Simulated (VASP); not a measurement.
# CdIn (P-6m2) in VASP: a series of runs

Runs on CdIn. Level: PBEsol. Tasks: single point.

All numbers are computed with VASP 6.6.1; they aren't measurements. Logs are shortened: lines on timing, memory, paths and dates and some standing lists are left out, and cuts for length are marked.

## 1. The cell of the first run

It takes space group P-6m2 (No. 187, hexagonal). The conventional cell has a = 3.152 Å, b = 3.152 Å, c = 5.175 Å, α = 90.00°, β = 90.00°, γ = 120.00°. Within 4.1 Å of Cd (site symmetry -6m2) lie 6 Cd at 3.15 Å and 6 In at 3.16 Å. Within 4.1 Å of In (site symmetry -6m2) lie 6 In at 3.15 Å and 6 Cd at 3.16 Å.

## 2. Single point, PBEsol (22.26 Å³/atom)

File INCAR:

```
ALGO     = Fast           # electronic algorithm
EDIFF    = 1E-6           # SCF threshold, eV
ENCUT    = 520            # plane-wave cutoff, eV
GGA      = PS             # functional
ISIF     = 2              # what is computed and relaxed
ISMEAR   = 0              # smearing method
LASPH    = T              # aspherical terms in the spheres
LCHARG   = F              # write CHGCAR
LREAL    = F              # projectors in reciprocal space
LWAVE    = F              # write WAVECAR
NBANDS   = 20             # bands
NELM     = 80             # most SCF steps
PREC     = Accurate       # precision mode
SIGMA    = 0.15           # smearing width, eV
```

File KPOINTS:

```
k-points
0
Gamma
  18 18 10
```

File POSCAR:

```
CdIn
1.0
    3.1516485635      0.0000000000      0.0000000000
   -1.5758242818      2.7294077198      0.0000000000
    0.0000000000      0.0000000000      5.1747624970
Cd In
1 1
Direct
    0.0000000000      0.0000000000      0.5000000000
    0.6666666667      0.3333333333      0.0000000000
```

Potentials or basis: VASP PAW PBE potentials, release 64 (Cd, In_d).

Command:

```
> cat potpaw_PBE.64/Cd/POTCAR potpaw_PBE.64/In_d/POTCAR > POTCAR
> mpirun -np 1 vasp_std > vasp.out
```

OUTCAR:

```text
EDIFF = 1E-6
   ENCUT = 520
   GGA = PS
   ISIF = 2
   ISMEAR = 0
   LASPH = T
   LREAL = F
   NELM = 80
   PREC = Accurate

 ion  position               nearest neighbor table
   1  0.000  0.000  0.500-   2 3.16   2 3.16   2 3.16   2 3.16   2 3.16   2 3.16
   2  0.667  0.333  0.000-   1 3.16   1 3.16   1 3.16   1 3.16   1 3.16   1 3.16

  LATTYP: Found a hexagonal cell.
 ALAT       =     3.1516485635
 C/A-ratio  =     1.6419224392

  Lattice vectors:

 A1 = (   3.1516485635,   0.0000000000,   0.0000000000)
 A2 = (  -1.5758242818,   2.7294077198,   0.0000000000)
 A3 = (   0.0000000000,   0.0000000000,   5.1747624970)

Analysis of symmetry for initial positions (statically):
=====================================================================
 Subroutine PRICEL returns:
 Original cell was already a primitive cell.

 Routine SETGRP: Setting up the symmetry group for a
 hexagonal supercell.

 Subroutine GETGRP returns: Found 12 space group operations
 (whereof 12 operations were pure point group operations)
 out of a pool of 24 trial point group operations.

The static configuration has the point symmetry D_3h.

Analysis of symmetry for dynamics (positions and initial velocities):
=====================================================================
 Subroutine PRICEL returns:
 Original cell was already a primitive cell.

 Routine SETGRP: Setting up the symmetry group for a
 hexagonal supercell.

 Subroutine GETGRP returns: Found 12 space group operations
 (whereof 12 operations were pure point group operations)
 out of a pool of 24 trial point group operations.

The dynamic configuration has the point symmetry D_3h.

 Subroutine INISYM returns: Found 12 space group operations
 (whereof 12 operations are pure point group operations),
 and found     1 'primitive' translations

----------------------------------------------------------------------------------------

                                     Primitive cell

  volume of cell :      44.5140

  direct lattice vectors                    reciprocal lattice vectors
     3.151648564  0.000000000  0.000000000     0.317294260  0.183189927  0.000000000
    -1.575824282  2.729407720  0.000000000     0.000000000  0.366379853  0.000000000
     0.000000000  0.000000000  5.174762497     0.000000000  0.000000000  0.193245584

  length of vectors
     3.151648564  3.151648564  5.174762497     0.366379853  0.366379853  0.193245584

  position of ions in fractional coordinates (direct lattice)
     0.000000000  0.000000000  0.500000000
     0.666666667  0.333333333  0.000000000

  ion indices of the primitive-cell ions
   primitive index   ion index
                 1           1
                 2           2

----------------------------------------------------------------------------------------

 KPOINTS: k-points

Automatic generation of k-mesh.
 Grid dimensions read from file:
 generate k-points for:   18   18   10

 Generating k-lattice:

  Cartesian coordinates                     Fractional coordinates (reciprocal lattice)
     0.017627459  0.010177218  0.000000000     0.055555556  0.000000000  0.000000000
     0.000000000  0.020354436  0.000000000     0.000000000  0.055555556  0.000000000
     0.000000000  0.000000000  0.019324558     0.000000000  0.000000000  0.100000000

  Length of vectors
     0.020354436  0.020354436  0.019324558

  Shift w.r.t. Gamma in fractional coordinates (k-lattice)
     0.000000000  0.000000000  0.000000000

 Subroutine IBZKPT returns following result:
 ===========================================

 Found    222 irreducible k-points:

 Following reciprocal coordinates:
            Coordinates               Weight
  0.000000  0.000000  0.000000      1.000000
  0.055556  0.000000  0.000000      6.000000
  0.111111  0.000000  0.000000      6.000000
  0.166667  0.000000  0.000000      6.000000
  0.222222 -0.000000  0.000000      6.000000
  0.277778  0.000000  0.000000      6.000000
[... 16 lines left out ...]
  0.333333  0.111111  0.000000     12.000000
  0.388889  0.111111  0.000000     12.000000
 [... further k-points ...]
   k-points           NKPTS =    222   k-points in BZ     NKDIM =    222   number of bands    NBANDS=     20
   number of dos      NEDOS =    301   number of ions     NIONS =      2
   total plane-waves  NPLWV =  23040
   dimension x,y,z NGX =    24 NGY =   24 NGZ =   40
   dimension x,y,z NGXF=    48 NGYF=   48 NGZF=   80
   ions per type =               1   1
   NGX,Y,Z   is equivalent  to a cutoff of  12.66, 12.66, 12.85 a.u.
   NGXF,Y,Z  is equivalent  to a cutoff of  25.32, 25.32, 25.70 a.u.
 SYSTEM =  unknown system
   PREC   = accura    normal or accurate (medium, high low for compatibility)
   ISTART =      0    job   : 0-new  1-cont  2-samecut
   ICHARG =      2    charge: 1-file 2-atom 10-const
   ISPIN  =      1    spin polarized calculation?
   LNONCOLLINEAR =      F non collinear calculations
   LSORBIT =      F    spin-orbit coupling
[... 79 lines left out ...]
      6      -3.9547      2.00000
[... 12 lines left out ...]
     19      19.5535      0.00000
     20      19.9239      0.00000

 k-point     3 :       0.1111    0.0000    0.0000
  band No.  band energies     occupation
      1      -8.8183      2.00000
      2      -8.7313      2.00000
      3      -8.6711      2.00000
      4      -8.4902      2.00000
      5      -8.4607      2.00000
      6      -3.7961      2.00000
[... 12 lines left out ...]
     19      19.7331      0.00000
     20      20.1894      0.00000

 k-point     4 :       0.1667    0.0000    0.0000
  band No.  band energies     occupation
      1      -8.8146      2.00000
      2      -8.7117      2.00000
      3      -8.6120      2.00000
      4      -8.5326      2.00000
      5      -8.4702      2.00000
      6      -3.5751      2.00000
[... 12 lines left out ...]
     19      19.8020      0.00000
     20      20.2251      0.00000

 k-point     5 :       0.2222   -0.0000    0.0000
  band No.  band energies     occupation
      1      -8.8393      2.00000
      2      -8.6606      2.00000
      3      -8.5836      2.00000
      4      -8.5385      2.00000
      5      -8.4818      2.00000
      6      -3.3679      2.00000
[... 12 lines left out ...]
     19      19.3883      0.00000
     20      19.4642      0.00000

 k-point     6 :       0.2778    0.0000    0.0000
  band No.  band energies     occupation
      1      -8.8740      2.00000
      2      -8.6368      2.00000
      3      -8.6003      2.00000
      4      -8.4942      2.00000
      5      -8.4590      2.00000
      6      -3.3466      2.00000
[... 12 lines left out ...]
     19      18.6148      0.00000
     20      18.8250      0.00000

 k-point     7 :       0.3333    0.0000    0.0000
  band No.  band energies     occupation
      1      -8.9089      2.00000
      2      -8.6859      2.00000
      3      -8.5436      2.00000
      4      -8.5057      2.00000
      5      -8.3830      2.00000
      6      -3.4079      2.00000
[... 12 lines left out ...]
     19      17.9545      0.00000
     20      18.3212      0.00000
[... 277 lines left out ...]
 k-point    20 :       0.1667    0.1111    0.0000
  band No.  band energies     occupation
      1      -8.7906      2.00000
      2      -8.7120      2.00000
      3      -8.5965      2.00000
      4      -8.4987      2.00000
      5      -8.4933      2.00000
      6      -3.3009      2.00000
[... 12 lines left out ...]
     19      17.6290      0.00000
     20      18.4103      0.00000

 k-point    21 :       0.2222    0.1111    0.0000
  band No.  band energies     occupation
      1      -8.8233      2.00000
      2      -8.6481      2.00000
      3      -8.6423      2.00000
      4      -8.5091      2.00000
      5      -8.4332      2.00000
      6      -3.2619      2.00000
[... 12 lines left out ...]
     19      17.0426      0.00000
     20      18.1556      0.00000

 k-point    22 :       0.2778    0.1111    0.0000
  band No.  band energies     occupation
      1      -8.8547      2.00000
      2      -8.6844      2.00000
      3      -8.5814      2.00000
      4      -8.5239      2.00000
      5      -8.3786      2.00000
      6      -3.3177      2.00000
[... 12 lines left out ...]
     19      16.6011      0.00000
     20      17.8968      0.00000

 k-point    23 :       0.3333    0.1111    0.0000
  band No.  band energies     occupation
      1      -8.8807      2.00000
      2      -8.7182      2.00000
      3      -8.5360      2.00000
      4      -8.5220      2.00000
      5      -8.3395      2.00000
      6      -3.3679      2.00000
[... 12 lines left out ...]
     19      16.2870      0.00000
     20      17.6987      0.00000

 k-point    24 :       0.3889    0.1111    0.0000
  band No.  band energies     occupation
      1      -8.8978      2.00000
      2      -8.7400      2.00000
      3      -8.5439      2.00000
      4      -8.4800      2.00000
      5      -8.3173      2.00000
      6      -3.4011      2.00000
[... 12 lines left out ...]
     19      16.0984      0.00000
     20      17.5771      0.00000

 [... further k-points ...]

------------------------ aborting loop because EDIFF is reached ----------------------------------------

  FORCE on cell =-STRESS in cart. coord.  units (eV):
  Direction    XX          YY          ZZ          XY          YZ          ZX
  --------------------------------------------------------------------------------------
  -------------------------------------------------------------------------------------
  Total        0.9078758      0.9078758      0.9571348     -0.0000000      0.0000000     -0.0000000
  in kB       32.6768674     32.6768674     34.4498289     -0.0000000      0.0000000     -0.0000000
  external PRESSURE =      33.2678545 kB  Pullay stress =       0.0000000 kB

 VOLUME and BASIS-vectors are now :
 -----------------------------------------------------------------------------
  energy-cutoff  :      520.00
  volume of cell :       44.51
      direct lattice vectors                 reciprocal lattice vectors
     3.151648564  0.000000000  0.000000000     0.317294260  0.183189927  0.000000000
    -1.575824282  2.729407720  0.000000000     0.000000000  0.366379853  0.000000000
     0.000000000  0.000000000  5.174762497     0.000000000  0.000000000  0.193245584

 POSITION                                       TOTAL-FORCE (eV/Angst)
 -----------------------------------------------------------------------------------
      0.00000      0.00000      2.58738        -0.000000      0.000000      0.000000
      1.57582      0.90980      0.00000         0.000000      0.000000      0.000000
 -----------------------------------------------------------------------------------
    total drift:                               -0.000000      0.000000      0.000000

  FREE ENERGIE OF THE ION-ELECTRON SYSTEM (eV)
  ---------------------------------------------------
  free  energy   TOTEN  =        -4.0518900410 eV

  energy  without entropy=       -4.0410974736  energy(sigma->0) =       -4.04649376
```

It took 4.1 min on 1 thread of Intel Xeon Platinum 8259CL at 2.50GHz (Skylake/Cascade Lake), shared host; peak memory 0.31 GiB.

Results:

```yaml
Free_energy: -4.0519 eV
Pressure: 3.3 GPa
Band_gap_on_the_k_mesh: zero (an odd number of electrons rules out a gap without spin polarisation)
```

Levels at points of the mesh, in eV from the Fermi level:
```
           k point  band 8  band 9  band 10  band 11  band 12  band 13  band 14  band 15  band 16  band 17
(0.00, 0.00, 0.00)   -9.02   -9.02    -8.61    -8.61    -3.34    -2.88    10.56    10.56    11.96    12.93
(0.50, 0.00, 0.00)   -8.80   -8.71    -8.28    -4.28    -3.66     1.62     1.88     2.41     4.26     5.32
(0.00, 0.00, 0.50)   -9.02   -8.89    -8.62    -8.62    -7.47     4.69     4.72    11.08    11.08    11.96
(0.50, 0.00, 0.50)   -8.75   -8.66    -8.28    -3.40    -2.61    -2.19    -0.91     6.58     8.04     8.25
```

Caveat: the cell stands under pressure; the PAW data sets were made with another functional, which shifts forces and pressure a little; spin-orbit coupling is left out, which moves the levels of the heavy elements.

## 3. Single point, PBEsol (22.26 Å³/atom)

File INCAR:

```
SYSTEM = CdIn
PREC = Accurate
ENCUT = 520
EDIFF = 1E-6
ISMEAR = 0
SIGMA = 0.15
LREAL = .FALSE.
LASPH = .TRUE.
NELM = 100
ALGO = Fast
ISIF = 2
LWAVE = .FALSE.
LCHARG = .TRUE.
GGA = PS
LELF = .TRUE.
LVHAR = .TRUE.
NBANDS = 20
```

File KPOINTS:

```
regular mesh
0
G
  18 18 10
  0 0 0
```

File POSCAR:

```
CdIn
1.0
    3.3487745272      0.0000000000      0.0000000000
   -1.6743872636      2.9001238121      0.0000000000
    0.0000000000      0.0000000000      4.5834676954
Cd In
1 1
Direct
    0.0000000000      0.0000000000      0.5000000000
    0.6666666667      0.3333333333      0.0000000000
```

Potentials or basis: VASP PAW PBE potentials, release 64 (Cd, In_d).

Command:

```
> cat potpaw_PBE.64/Cd/POTCAR potpaw_PBE.64/In_d/POTCAR > POTCAR
> mpirun -np 1 vasp_std > vasp.out
```

Wall time 6 min (1 thread of Intel Xeon Platinum 8259CL at 2.50GHz (Skylake/Cascade Lake), shared host); peak memory 0.32 GiB.

Results (log left out):

- Free energy: -4.0019 eV
- Pressure: 4.2 GPa
- Band gap on the k mesh: zero (an odd number of electrons rules out a gap without spin polarisation)

Stress tensor (GPa, compression positive):
```
3.55 0.00 0.00
0.00 3.55 0.00
0.00 0.00 5.55
```

Levels at points of the mesh, in eV from the Fermi level:
| k point | band 8 | band 9 | band 10 | band 11 | band 12 | band 13 | band 14 | band 15 | band 16 | band 17 |
| --- | --- | --- | --- | --- | --- | --- | --- | --- | --- | --- |
| (0.00, 0.00, 0.00) | -9.08 | -9.08 | -8.82 | -8.82 | -2.30 | -0.57 | 8.07 | 8.07 | 10.59 | 10.68 |
| (0.50, 0.00, 0.00) | -9.03 | -8.86 | -8.55 | -5.06 | -4.18 | 2.34 | 3.14 | 3.58 | 3.72 | 4.96 |
| (0.00, 0.00, 0.50) | -9.05 | -8.83 | -8.83 | -8.43 | -7.21 | 8.35 | 8.41 | 8.99 | 8.99 | 10.74 |
| (0.50, 0.00, 0.50) | -8.96 | -8.80 | -8.55 | -3.67 | -2.59 | -2.46 | -1.27 | 5.58 | 6.91 | 8.08 |

Caveat: the cell stands under pressure; the PAW data sets were made with another functional, which shifts forces and pressure a little; spin-orbit coupling is left out, which moves the levels of the heavy elements.

## 4. Single point, PBEsol (22.26 Å³/atom)

File INCAR:

```
PREC = Accurate
ENCUT = 520
EDIFF = 1E-7
ISMEAR = 0
SIGMA = 0.15
LREAL = F
LASPH = T
NELM = 100
ALGO = Fast
ISIF = 2
LWAVE = F
LCHARG = F
GGA = PS
NBANDS = 20
```

File KPOINTS:

```
regular mesh
0
Gamma
  18 18 10
```

File POSCAR:

```
CdIn
1.0
    3.0575104391      0.0000000000      0.0000000000
   -1.5287552195      2.6478817126      0.0000000000
    0.0000000000      0.0000000000      5.4983210226
Cd In
1 1
Direct
    0.0000000000      0.0000000000      0.5000000000
    0.6666666667      0.3333333333      0.0000000000
```

Command:

```
> cat potpaw_PBE.64/Cd/POTCAR potpaw_PBE.64/In_d/POTCAR > POTCAR
> mpirun -np 1 vasp_std > vasp.out
```

It took 5.9 min on 1 thread of Intel Xeon Platinum 8259CL at 2.50GHz (Skylake/Cascade Lake), shared host; peak memory 0.31 GiB.

The run converged. Its results:

```yaml
Free_energy: -4.0431 eV
Pressure: 3.7 GPa
Band_gap_on_the_k_mesh: zero (an odd number of electrons rules out a gap without spin polarisation)
```

Stress tensor (GPa, compression positive):
```
4.51 0.00 0.00
0.00 4.51 0.00
0.00 0.00 2.09
```

Levels at points of the mesh, in eV from the Fermi level:
```csv
k point,band 8,band 9,band 10,band 11,band 12,band 13,band 14,band 15,band 16,band 17
"(0.00, 0.00, 0.00)",-9.10,-9.10,-8.58,-8.58,-3.95,-3.75,10.37,11.85,11.85,12.51
"(0.50, 0.00, 0.00)",-8.76,-8.71,-8.21,-3.93,-3.51,0.97,1.77,1.92,4.00,6.18
"(0.00, 0.00, 0.50)",-9.10,-9.10,-8.58,-8.58,-7.61,3.04,3.14,12.23,12.23,12.48
"(0.50, 0.00, 0.50)",-8.73,-8.66,-8.21,-3.33,-2.66,-2.03,-0.66,6.91,7.11,7.44
```

Caveat: the cell stands under pressure; the PAW data sets were made with another functional, which shifts forces and pressure a little; spin-orbit coupling is left out, which moves the levels of the heavy elements.

## 5. Single point, PBEsol (23.68 Å³/atom)

This run uses another cell than the first one, of 23.68 Å³/atom.

File INCAR:

```
SYSTEM = CdIn
PREC = Accurate
ENCUT = 540
EDIFF = 1E-6
ISMEAR = 0
SIGMA = 0.15
LREAL = .FALSE.
LASPH = .TRUE.
NELM = 120
ALGO = Normal
ISIF = 2
LWAVE = .FALSE.
LCHARG = .TRUE.
GGA = PS
LELF = .TRUE.
LVHAR = .TRUE.
NBANDS = 24
GGA_COMPAT = .FALSE.
```

File KPOINTS:

```
Automatic mesh
0
G
  18 18 10
  0 0 0
```

File POSCAR:

```
CdIn
1.0
    3.0279755530      0.0000000000      0.0000000000
   -1.5139877765      2.6223037509      0.0000000000
    0.0000000000      0.0000000000      5.9639006491
Cd In
1 1
Direct
    0.0000000000      0.0000000000      0.5000000000
    0.6666666667      0.3333333333      0.0000000000
```

Potentials or basis: VASP PAW PBE potentials, release 64 (Cd_sv_GW, In_d).

Command:

```
> cat potpaw_PBE.64/Cd_sv_GW/POTCAR potpaw_PBE.64/In_d/POTCAR > POTCAR
> mpirun -np 1 vasp_std > vasp.out
```

Wall time 2.1 min (1 thread of Intel Xeon Platinum 8124M at 3.00GHz (Skylake/Cascade Lake), shared host); peak memory 0.43 GiB.

It converged, with:

```
Free energy            : -4.0833 eV
Pressure               : 0.1 GPa
Band gap on the k mesh : zero (an odd number of electrons rules out a gap without spin polarisation)
```

Stress tensor (GPa, compression positive):
```
 1.49  0.00  0.00
 0.00  1.49  0.00
 0.00  0.00 -2.78
```

Levels at points of the mesh, in eV from the Fermi level:
```
           k point  band 14  band 15  band 16  band 17  band 18  band 19  band 20  band 21
(0.00, 0.00, 0.00)    -8.43    -8.43    -4.77    -3.68     7.74    11.69    12.58    12.58
(0.50, 0.00, 0.00)    -8.06    -3.44    -3.19     0.45     1.42     1.84     3.83     6.82
(0.00, 0.00, 0.50)    -8.43    -8.43    -7.28     1.54     1.79    12.80    12.80    12.85
(0.50, 0.00, 0.50)    -8.06    -3.07    -2.60    -1.61    -0.36     5.72     6.37     7.43
```

Caveat: the PAW data sets were made with another functional, which shifts forces and pressure a little; spin-orbit coupling is left out, which moves the levels of the heavy elements.

## 6. Summary

```csv
potentials or basis,cell,cutoff (eV),gap on the mesh (eV),pressure (GPa)
"VASP PAW PBE potentials, release 64 (Cd, In_d)","a = 3.152, b = 3.152, c = 5.175 Å, angles 90.0, 90.0, 120.0°, 2 atoms",520,none,3.3
"VASP PAW PBE potentials, release 64 (Cd, In_d)","a = 3.349, b = 3.349, c = 4.583 Å, angles 90.0, 90.0, 120.0°, 2 atoms",520,none,4.2
"VASP PAW PBE potentials, release 64 (Cd, In_d)","a = 3.058, b = 3.058, c = 5.498 Å, angles 90.0, 90.0, 120.0°, 2 atoms",520,none,3.7
"VASP PAW PBE potentials, release 64 (Cd_sv_GW, In_d)","a = 3.028, b = 3.028, c = 5.964 Å, angles 90.0, 90.0, 120.0°, 2 atoms",540,none,0.1
```

Alike in all rows: task single point; level PBEsol; no spin polarisation; k mesh 18 × 18 × 10; smearing gaussian 0.15 eV.

Caveats: the PAW data sets were made with another functional, which shifts forces and pressure a little; spin-orbit coupling is left out, which moves the levels of the heavy elements; the cell stands under pressure (at least some runs).

Total energies depend on the potentials used, so only differences within one code and one set of settings carry meaning.
